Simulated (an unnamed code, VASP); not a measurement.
# NiPS3 in two plane-wave programs, part 2 of 2

Wanted: the spread between two codes on one cell, functional and k mesh. The cell is taken from a series of VASP runs on this material, whose earlier steps may have relaxed, scaled or displaced it; both programs get it as it stands.

VASP 6.6.1 and the unnamed code.

So far. Step 2 (VASP: single point, PBE, DFT+U): The run ends at a pressure of 1.58 GPa, with forces up to 0.50 eV/Å.

## 3. The unnamed code: single point, PBE, DFT+U

Level of this step: the unnamed code beside VASP: Kohn-Sham DFT, plane waves, PBE, DFT+U (unnamed code).

The unnamed code runs on its default PAW (the set named soft_2) files.

The same cell, functional, mesh and smearing now go to the unnamed code, which takes its cutoff from its data sets.

input.yaml

```yaml
crystal:
  lattice:
    - [2.909775, -5.042021, 0.0]
    - [5.81955, 10.084042, 0.0]
    - [-1.926332, 0.0, 6.62143]
  atoms:
    - { symbol: Ni, position: [0.333132, 0.333434, 0.0], spin: 2.0 }
    - { symbol: Ni, position: [0.333132, 0.833434, 0.0], spin: -2.0 }
    - { symbol: Ni, position: [0.666868, 0.166566, 0.0], spin: 2.0 }
    - { symbol: Ni, position: [0.666868, 0.666566, 0.0], spin: -2.0 }
    - { symbol: P, position: [0.055214, 0.027607, 0.164881] }
    - { symbol: P, position: [0.055214, 0.527607, 0.164881] }
    - { symbol: P, position: [0.944786, 0.472393, 0.835119] }
    - { symbol: P, position: [0.944786, 0.972393, 0.835119] }
    - { symbol: S, position: [0.076291, 0.211024, 0.229231] }
    - { symbol: S, position: [0.076291, 0.711024, 0.229231] }
    - { symbol: S, position: [0.577952, 0.4618545, 0.770769] }
    - { symbol: S, position: [0.577952, 0.9618545, 0.770769] }
    - { symbol: S, position: [0.269521, 0.1347605, 0.770654] }
    - { symbol: S, position: [0.269521, 0.6347605, 0.770654] }
    - { symbol: S, position: [0.730479, 0.3652395, 0.229346] }
    - { symbol: S, position: [0.730479, 0.8652395, 0.229346] }
    - { symbol: S, position: [0.422048, 0.0381455, 0.229231] }
    - { symbol: S, position: [0.422048, 0.5381455, 0.229231] }
    - { symbol: S, position: [0.923709, 0.288976, 0.770769] }
    - { symbol: S, position: [0.923709, 0.788976, 0.770769] }
hamiltonian:
  xc: pbe
  pseudopotentials: { kind: paw }
  hubbard: { sites: [{ species: Ni, l: d, u_eff: 6.0 }] }
magnetization:
  spin_polarized: true
kpoints:
  mp_grid: { grid: [6, 3, 4] }
scf:
  occupations: { method: fermi_dirac, width: 0.02 }
  n_extra_bands: 15
output:
  forces: true
  stress: true
  eigenvalues: true
  write_density: true
  write_potential: true
  elf: true
  volumetric_format: npy
```

Launch:

```bash
$ dft run input.yaml --threads 8 --pin off --max-ram 18432MiB --backend cpu --events-out ev --progress --plain --runs-dir out
```

Numbers of over 12 decimals in the logs are rounded to 6 here.

The log of the run:

```text
Ni: projections on atomic orbitals take those of the free atom [Ne] 3s2 3p6 3d8 4s2, of charge +0.00 (hamiltonian.pseudopotentials.projection_atoms); the dataset's partial waves leave at most 1.6e-6 of an orbital's norm unspanned inside its sphere
P: projections on atomic orbitals take those of the free atom [Ne] 3s2 3p3, of charge +0.00 (hamiltonian.pseudopotentials.projection_atoms); the dataset's partial waves leave at most 1.0e-7 of an orbital's norm unspanned inside its sphere
S: projections on atomic orbitals take those of the free atom [Ne] 3s2 3p4, of charge +0.00 (hamiltonian.pseudopotentials.projection_atoms); the dataset's partial waves leave at most 1.6e-7 of an orbital's norm unspanned inside its sphere
scf.n_extra_bands = 15 over 82 filled bands (N_el = 164.0): the run solves 97 bands
Engine: dft, aarch64-unknown-linux-gnu
Pseudopotentials: kind: paw
Pseudopotential: Ni, paw, valence charge 18, recommended cutoff 420 eV (normal), Ni.paw
Pseudopotential: P, paw, valence charge 5, recommended cutoff 420 eV (normal), P.paw
Pseudopotential: S, paw, valence charge 6, recommended cutoff 420 eV (normal), S.paw
Functional definition: PBE
  parameter kappa = 0.804
  parameter beta = 0.066725
  exchange = pbe_x(kappa = kappa, mu = beta*pi^2/3)
  correlation = pbe_c(beta = beta)
Crystal: 20 atoms, lattice volume = 388.576 Å³
Basis set: ecut = 420 eV, 7579 PW (Γ), exchange–correlation on 80×160×96 points (8 copies of the dense FFT grid, shifted against one another)
Bands: 97, of which v1, the nominal top of the filled ones, is band 82 counted from 1 (81 counted from 0)
Symmetry: 2 space group operations
Space group: P-1 (ITA 2), of the structure as read, at distance tolerance 7.3e-5 Å
Magnetic group: BNS 2.7 (UNI 7), of the structure as read, at distance tolerance 7.3e-5 Å
k-points: 38 of 72
Non-local potential: Ni, projectors of the file, l = 0: 3, l = 1: 2, l = 2: 3, l = 3: 1
Non-local potential: P, projectors of the file, l = 0: 2, l = 1: 2, l = 2: 2
Non-local potential: S, projectors of the file, l = 0: 2, l = 1: 2, l = 2: 2
PAW form: soft (Blöchl's): semilocal exchange-correlation on the pseudo side does not see the compensation charge
PAW one-centre angular grid: Ni, 590 points (default); XC on 64 Gauss nodes
PAW one-centre angular grid: P, 110 points (default); XC on 64 Gauss nodes
PAW one-centre angular grid: S, 110 points (default); XC on 64 Gauss nodes
Initial density: superposition of atomic densities (chi_scale 0.1, normalization cell, long waves kept (reshape's long-wave potential 0.11 eV rms))
Starting moments: Σ|m| = 8 μB on 4 of 20 sites
Starting magnetic order: antiferromagnet; a translation exchanges its spin sublattices: spin-degenerate at every k-point
Initial wavefunctions: pseudopotential atomic-orbital guess
Functional: x = pbe(κ = 0.804, μ = 0.219515), c = pbe(β = 0.066725)
SCF iter   1: F=—  HF=-37214.379494 eV  |F-HF|=—  |Δ(HF+E_count)|=         —  Δρ=1.18e-1 (↑1.18e-1 ↓1.18e-1)  dr2=1.35e2  dr2_m=2.09e1  M=0.000 μB ∫|m|=3.243 μB  β_m=0.30  ethr=3.10e-3  ⟨swp⟩=8.2  Hψ=16930  notcnv=0  defer=7
preconditioner: auto → Kerker (q_TF=auto, 2.363 Å⁻¹)  [metal: Δε(μ)=0.020 eV  Ē_g=9.206 eV  σ=0.020 eV  W_gap=0.24  n_scr=90 (ndim 8)  ℏωp=21.6 eV  f_vac=0.053  D(μ)=4.44/eV (n_scr^D=22)]
spin=Collinear: Kerker preconditioning applied to the charge; magnetization (m = ρ↑ − ρ↓) channel mixes plain (no charge-response kernel on spin).
SCF iter   2: F=—  HF=-37202.984482 eV  |F-HF|=—  |Δ(HF+E_count)|=    1.14e1  Δρ=3.23e-2 (↑3.23e-2 ↓3.23e-2)  dr2=1.03e1  dr2_m=9.71e-1  M=0.000 μB ∫|m|=6.445 μB  β_m=0.30  ethr=3.10e-3  ⟨swp⟩=4.0  Hψ=9797  notcnv=0  defer=235
preconditioner: auto → Resta (q_TF=auto, 2.363 Å⁻¹)  ε∞=7.6  [insulator: Δε(μ)=0.760 eV  Ē_g=8.433 eV  σ=0.020 eV  W_gap=1.00  n_scr=90 (ndim 8)  ℏωp=21.6 eV  f_vac=0.044  D(μ)=0.00/eV (n_scr^D=0)  ε∞_Penn≈7.6]
spin=Collinear: Resta preconditioning applied to the charge; magnetization (m = ρ↑ − ρ↓) channel mixes plain (no charge-response kernel on spin).
SCF iter   3: F=—  HF=-37202.258966 eV  |F-HF|=—  |Δ(HF+E_count)|=   7.26e-1  Δρ=2.11e-2 (↑2.11e-2 ↓2.11e-2)  dr2=7.17e0  dr2_m=7.22e-1  M=0.000 μB ∫|m|=6.328 μB  β_m=0.30  ethr=3.10e-3  ⟨swp⟩=2.1  Hψ=7530  notcnv=0  defer=259
SCF iter   4: F=—  HF=-37201.793458 eV  |F-HF|=—  |Δ(HF+E_count)|=   4.66e-1  Δρ=1.52e-2 (↑1.52e-2 ↓1.52e-2)  dr2=1.61e0  dr2_m=4.22e-1  M=0.000 μB ∫|m|=6.950 μB  β_m=1.00  ethr=3.10e-3  ⟨swp⟩=3.0  Hψ=6466  notcnv=0  defer=267
SCF iter   5: F=—  HF=-37202.698273 eV  |F-HF|=—  |Δ(HF+E_count)|=   9.05e-1  Δρ=6.31e-3 (↑6.31e-3 ↓6.31e-3)  dr2=4.49e-1  dr2_m=2.02e-2  M=0.000 μB ∫|m|=7.205 μB  β_m=1.00  ethr=9.81e-4  ⟨swp⟩=2.2  Hψ=5293  notcnv=0  defer=328
SCF iter   6: F=—  HF=-37203.322664 eV  |F-HF|=—  |Δ(HF+E_count)|=   6.24e-1  Δρ=2.45e-3 (↑2.45e-3 ↓2.45e-3)  dr2=3.99e-2  dr2_m=4.66e-4  M=0.000 μB ∫|m|=7.240 μB  β_m=0.30  ethr=2.74e-4  ⟨swp⟩=3.0  Hψ=6070  notcnv=0  defer=418
Mixer restart at iter 6: flushing history
spin-set hold released at iteration 6 (site moments contracting): the magnetisation degrees of freedom join the quasi-Newton model from the next iteration; the mixer history was flushed
SCF iter   7: F=—  HF=-37203.772963 eV  |F-HF|=—  |Δ(HF+E_count)|=   4.50e-1  Δρ=5.09e-3 (↑5.09e-3 ↓5.09e-3)  dr2=2.18e-1  dr2_m=5.06e-2  M=0.000 μB ∫|m|=7.384 μB  β_m=0.30  ethr=2.43e-5  ⟨swp⟩=4.3  Hψ=8262  notcnv=0  defer=417
SCF iter   8: F=—  HF=-37203.978496 eV  |F-HF|=—  |Δ(HF+E_count)|=   2.06e-1  Δρ=4.52e-3 (↑4.52e-3 ↓4.52e-3)  dr2=1.33e-1  dr2_m=4.99e-2  M=0.000 μB ∫|m|=7.407 μB  β_m=0.36  ethr=2.43e-5  ⟨swp⟩=2.0  Hψ=5294  notcnv=0  defer=417
SCF iter   9: F=—  HF=-37204.424767 eV  |F-HF|=—  |Δ(HF+E_count)|=   4.46e-1  Δρ=3.89e-3 (↑3.89e-3 ↓3.89e-3)  dr2=1.13e-1  dr2_m=3.42e-2  M=0.000 μB ∫|m|=7.523 μB  β_m=0.59  ethr=2.43e-5  ⟨swp⟩=4.3  Hψ=8781  notcnv=0  defer=410
SCF iter  10: F=—  HF=-37204.519628 eV  |F-HF|=—  |Δ(HF+E_count)|=   9.49e-2  Δρ=3.20e-4 (↑3.20e-4 ↓3.20e-4)  dr2=1.02e-3  dr2_m=6.97e-5  M=0.000 μB ∫|m|=7.560 μB  β_m=0.79  ethr=2.43e-5  ⟨swp⟩=3.5  Hψ=8381  notcnv=0  defer=402
SCF iter  11: F=—  HF=-37204.520396 eV  |F-HF|=—  |Δ(HF+E_count)|=   7.68e-4  Δρ=4.59e-4 (↑4.59e-4 ↓4.59e-4)  dr2=1.57e-3  dr2_m=1.77e-4  M=0.000 μB ∫|m|=7.545 μB  β_m=0.79  ethr=6.19e-7  ⟨swp⟩=2.5  Hψ=7102  notcnv=0  defer=402
SCF iter  12: F=—  HF=-37204.520396 eV  |F-HF|=—  |Δ(HF+E_count)|=   2.55e-7  Δρ=9.61e-5 (↑9.61e-5 ↓9.61e-5)  dr2=7.87e-5  dr2_m=9.60e-6  M=0.000 μB ∫|m|=7.545 μB  β_m=0.90  ethr=6.19e-7  ⟨swp⟩=2.0  Hψ=5336  notcnv=0  defer=402
SCF iter  13: F=—  HF=-37204.520425 eV  |F-HF|=—  |Δ(HF+E_count)|=   2.91e-5  Δρ=6.90e-5 (↑6.90e-5 ↓6.90e-5)  dr2=3.78e-5  dr2_m=5.05e-6  M=0.000 μB ∫|m|=7.546 μB  β_m=0.95  ethr=4.80e-8  ⟨swp⟩=2.6  Hψ=6548  notcnv=0  defer=402
SCF iter  14: F=—  HF=-37204.520433 eV  |F-HF|=—  |Δ(HF+E_count)|=   7.59e-6  Δρ=1.30e-5 (↑1.30e-5 ↓1.30e-5)  dr2=5.85e-7  dr2_m=2.68e-7  M=0.000 μB ∫|m|=7.545 μB  β_m=0.94  ethr=2.30e-8  ⟨swp⟩=2.1  Hψ=5170  notcnv=0  defer=402
SCF iter  15: F=—  HF=-37204.520434 eV  |F-HF|=—  |Δ(HF+E_count)|=   1.41e-6  Δρ=8.32e-6 (↑8.32e-6 ↓8.32e-6)  dr2=6.10e-7  dr2_m=5.68e-8  M=0.000 μB ∫|m|=7.545 μB  β_m=0.97  ethr=3.57e-10  ⟨swp⟩=3.0  Hψ=7882  notcnv=0  defer=402
SCF iter  16: F=-37204.520435 eV  HF=-37204.520435 eV  |F-HF|=9.94e-9  |Δ(HF+E_count)|=   1.45e-7  Δρ=1.70e-6 (↑1.70e-6 ↓1.70e-6)  dr2=2.01e-8  dr2_m=3.15e-9  M=0.000 μB ∫|m|=7.545 μB  ethr=6.10e-11  ⟨swp⟩=19.3  Hψ=38174  notcnv=0
SCF 1 converged in 16 iterations: F = -37204.520435 eV  dr2 = 2.01e-8
  greatest PAW one-centre occupation: 1.002 electrons in one spin orbital (limit 2), on the Ni atom at site 3 (counted from 0), in its partial waves of l = 1
SCF converged after 16 iterations
Magnetization: 0.0000 μB (82.0000 up, 82.0000 down)
Absolute magnetization: 7.5412 μB (∫|ρ↑−ρ↓|, with the PAW one-centre terms)
Spin contamination: 3.9327 ħ² per cell (⟨S²⟩ above its minimum at these occupations)
Per-site moments (μB) at R_I (Å): [(1.491299, 1.003862), (-1.491299, 1.003862), (1.491299, 1.003862), (-1.491299, 1.003862), (9.112025685112996e-5, 0.848414), (-9.112025685116807e-5, 0.848414), (9.112025685111776e-5, 0.848414), (-9.112025685117415e-5, 0.848414), (0.055980, 0.848414), (-0.055980, 0.848414), (0.000125473, 0.848414), (-0.000125473, 0.848414), (0.055212, 0.849226), (-0.055212, 0.849226), (0.055212, 0.849226), (-0.055212, 0.849226), (0.000125473, 0.848414), (-0.000125473, 0.848414), (0.055980, 0.848414), (-0.055980, 0.848414)]
Free energy (F): -37204.520435 eV
Harris-Foulkes:  -37204.520435 eV  (|F-HF|=9.94e-9)
Internal energy: -37204.520435 eV  (E = F + TS)
E sigma→0 (E₀):  -37204.520435 eV
Fermi energy:    7.055741 eV
--- Per-component energies (eV) ---
  E_band       = -2096.108662
  E_kinetic    = 2684.950730
  E_local      = -27398.858972  (includes V_loc(G=0)·N_el)
  E_nonlocal   = 3037.265993
  E_hartree    = 11797.381092
  E_xc         = -1747.213773
  E_vxc        = -1725.039884  (∫ρ·V_xc dr)
  E_hubbard    = 5.480912  (on-site DFT+U / exact-exchange correction)
  E_vhub       = -90.627727  (the Hubbard potential's part of the band-sum identity)
  E_paw        = -16006.736389  (= ΣΔE_a)
  E_vpaw       = -2198.578280  (= ΣTr[D̂ρ^β])
  E_aug_tail   = 0.002143  (compensation charges beyond the density's cutoff)
  E_ewald      = -9576.792170
  E_smearing   = -0.000000  (= −TS)
  E_closure    = 0.000000  (closes the sum)
  Σ components = -37204.520435   (vs F -37204.520435, Δ=0.00e0)
--- Forces (eV/Å), atoms counted from 1 ---
  atom   1  Ni     0.00728426     0.00106353    -0.00001636
  atom   2  Ni     0.00728426     0.00106353    -0.00001636
  atom   3  Ni    -0.00728426    -0.00106353     0.00001636
  atom   4  Ni    -0.00728426    -0.00106353     0.00001636
  atom   5  P      0.00654141    -0.00132497    -0.20200060
  atom   6  P      0.00654141    -0.00132497    -0.20200060
  atom   7  P     -0.00654141     0.00132497     0.20200060
  atom   8  P     -0.00654141     0.00132497     0.20200060
  atom   9  S     -0.18731611    -0.31456854     0.41300926
  atom  10  S     -0.18731611    -0.31456854     0.41300926
  atom  11  S      0.18529274    -0.31735951    -0.42071791
  atom  12  S      0.18529274    -0.31735951    -0.42071791
  atom  13  S     -0.36768156    -0.00314430    -0.41415541
  atom  14  S     -0.36768156    -0.00314430    -0.41415541
  atom  15  S      0.36768156     0.00314430     0.41415541
  atom  16  S      0.36768156     0.00314430     0.41415541
  atom  17  S     -0.18529274     0.31735951     0.42071791
  atom  18  S     -0.18529274     0.31735951     0.42071791
  atom  19  S      0.18731611     0.31456854    -0.41300926
  atom  20  S      0.18731611     0.31456854    -0.41300926
  max |Σ_I F_I| component: 5.55e-17 eV/Å
--- Stress (GPa, compression-positive) ---
        2.486942       0.010935      -0.043526
        0.010914       2.432043       0.011797
       -0.043607       0.011859       3.579034
  P = ⅓ Tr σ = 2.8327 GPa (28.327 kbar)
--- Band table (eV; the first three rows and the last of 76) ---
  k-point 0 ↑: bands = [... 78 lower, 5.7622, 5.7794, 5.8235, 5.8716, 8.1656, 8.1864, 8.3431, 8.4026, ... 11 higher]
  k-point 1 ↑: bands = [... 78 lower, 5.7282, 5.7876, 5.8633, 5.9080, 8.1394, 8.1912, 8.3867, 8.4224, ... 11 higher]
  k-point 2 ↑: bands = [... 78 lower, 5.7205, 5.8309, 5.8600, 5.8906, 8.1294, 8.2084, 8.4119, 8.4392, ... 11 higher]
  k-point 37 ↓: bands = [... 78 lower, 5.6527, 5.7550, 5.9203, 5.9736, 8.1641, 8.1782, 8.2590, 8.2916, ... 11 higher]
Occupation matrices written to <dir>
```

Run time: 77 s. Hardware: 8 threads of Arm Neoverse N1, shared host; peak memory 3.6 GiB; 10 min of CPU time.

The column dr2 measures how far the density is from self-consistency, as an energy; F and HF (Harris–Foulkes) agree once it is small.

The run ends at a pressure of 2.83 GPa, with forces up to 0.56 eV/Å.

## 4. Side by side

Known differences besides the potentials themselves: U acts on the PAW sphere in VASP and on atomic orbitals in the unnamed code, so only states and trends compare; the data sets hold 164 valence electrons in the unnamed code (default PAW (the set named soft_2) files) and 132 in VASP; the cutoff is 420 eV in the unnamed code and 350 eV in VASP (PREC = Normal, projectors in real space); site moments are counted in spheres of each program's own size. Total energies have different zeros and are not compared.

Both answers:

| quantity | unnamed code | VASP | difference |
| --- | --- | --- | --- |
| pressure (GPa) | 2.83 | 1.58 | +1.25 |
| gap on the k mesh (eV) | 1.974 | 2.150 | -0.176 |
| moment on Ni1 (μB) | 1.49 | 1.55 | -0.06 |
| moment on Ni2 (μB) | -1.49 | -1.55 | +0.06 |
| moment on Ni3 (μB) | 1.49 | 1.55 | -0.06 |
| moment on Ni4 (μB) | -1.49 | -1.55 | +0.06 |
| moment on S19 (μB) | 0.06 | 0.06 | 0.00 |
| moment on S9 (μB) | 0.06 | 0.06 | 0.00 |
| moment on S10 (μB) | -0.06 | -0.06 | 0.00 |
| moment on S20 (μB) | -0.06 | -0.06 | 0.00 |

Forces on 7 of the 20 atoms, those with the largest forces and the largest differences (eV/Å; atoms numbered as in POSCAR):

| atom | unnamed code x, y, z | VASP x, y, z |
| --- | --- | --- |
| S11 | 0.185, -0.317, -0.421 | 0.192, -0.332, -0.324 |
| S12 | 0.185, -0.317, -0.421 | 0.192, -0.332, -0.324 |
| S13 | -0.368, -0.003, -0.414 | -0.380, -0.004, -0.319 |
| S15 | 0.368, 0.003, 0.414 | 0.380, 0.004, 0.319 |
| S16 | 0.368, 0.003, 0.414 | 0.380, 0.004, 0.319 |
| S17 | -0.185, 0.317, 0.421 | -0.192, 0.332, 0.324 |
| S18 | -0.185, 0.317, 0.421 | -0.192, 0.332, 0.324 |

The forces differ by 44 meV/Å r.m.s., which is 19.0 % of the r.m.s. force of 0.23 eV/Å (both taken over all components). A gap on the mesh is an upper bound, since the band edges may lie between its points.

## 5. Outcome

```yaml
r_m_s_force_difference_single_point_pbe_dft_u: 19 % of the r.m.s. force
difference_in_pressure_single_point_pbe_dft_u: 1.3 GPa
difference_in_gap_on_the_k_mesh_single_point_pbe_dft_u: -0.18 eV
```

The r.m.s. force difference is 19 % of the r.m.s. force (single point, PBE, DFT+U). How closely two codes agree says nothing of how well the functional describes the real material.

[Lines on the potential files, build, host, timing and source positions are cut from VASP's logs without a mark.]

[Logs are printed without paths, hosts, clocks, repeated set-up lines and the standing remarks that a program may print on its own settings, such as how far it seeks lower states.]

[Hosts, paths, dates, database ids (printed as entryN), source tags and the programs' standing remarks are cut or masked in the printed files.]
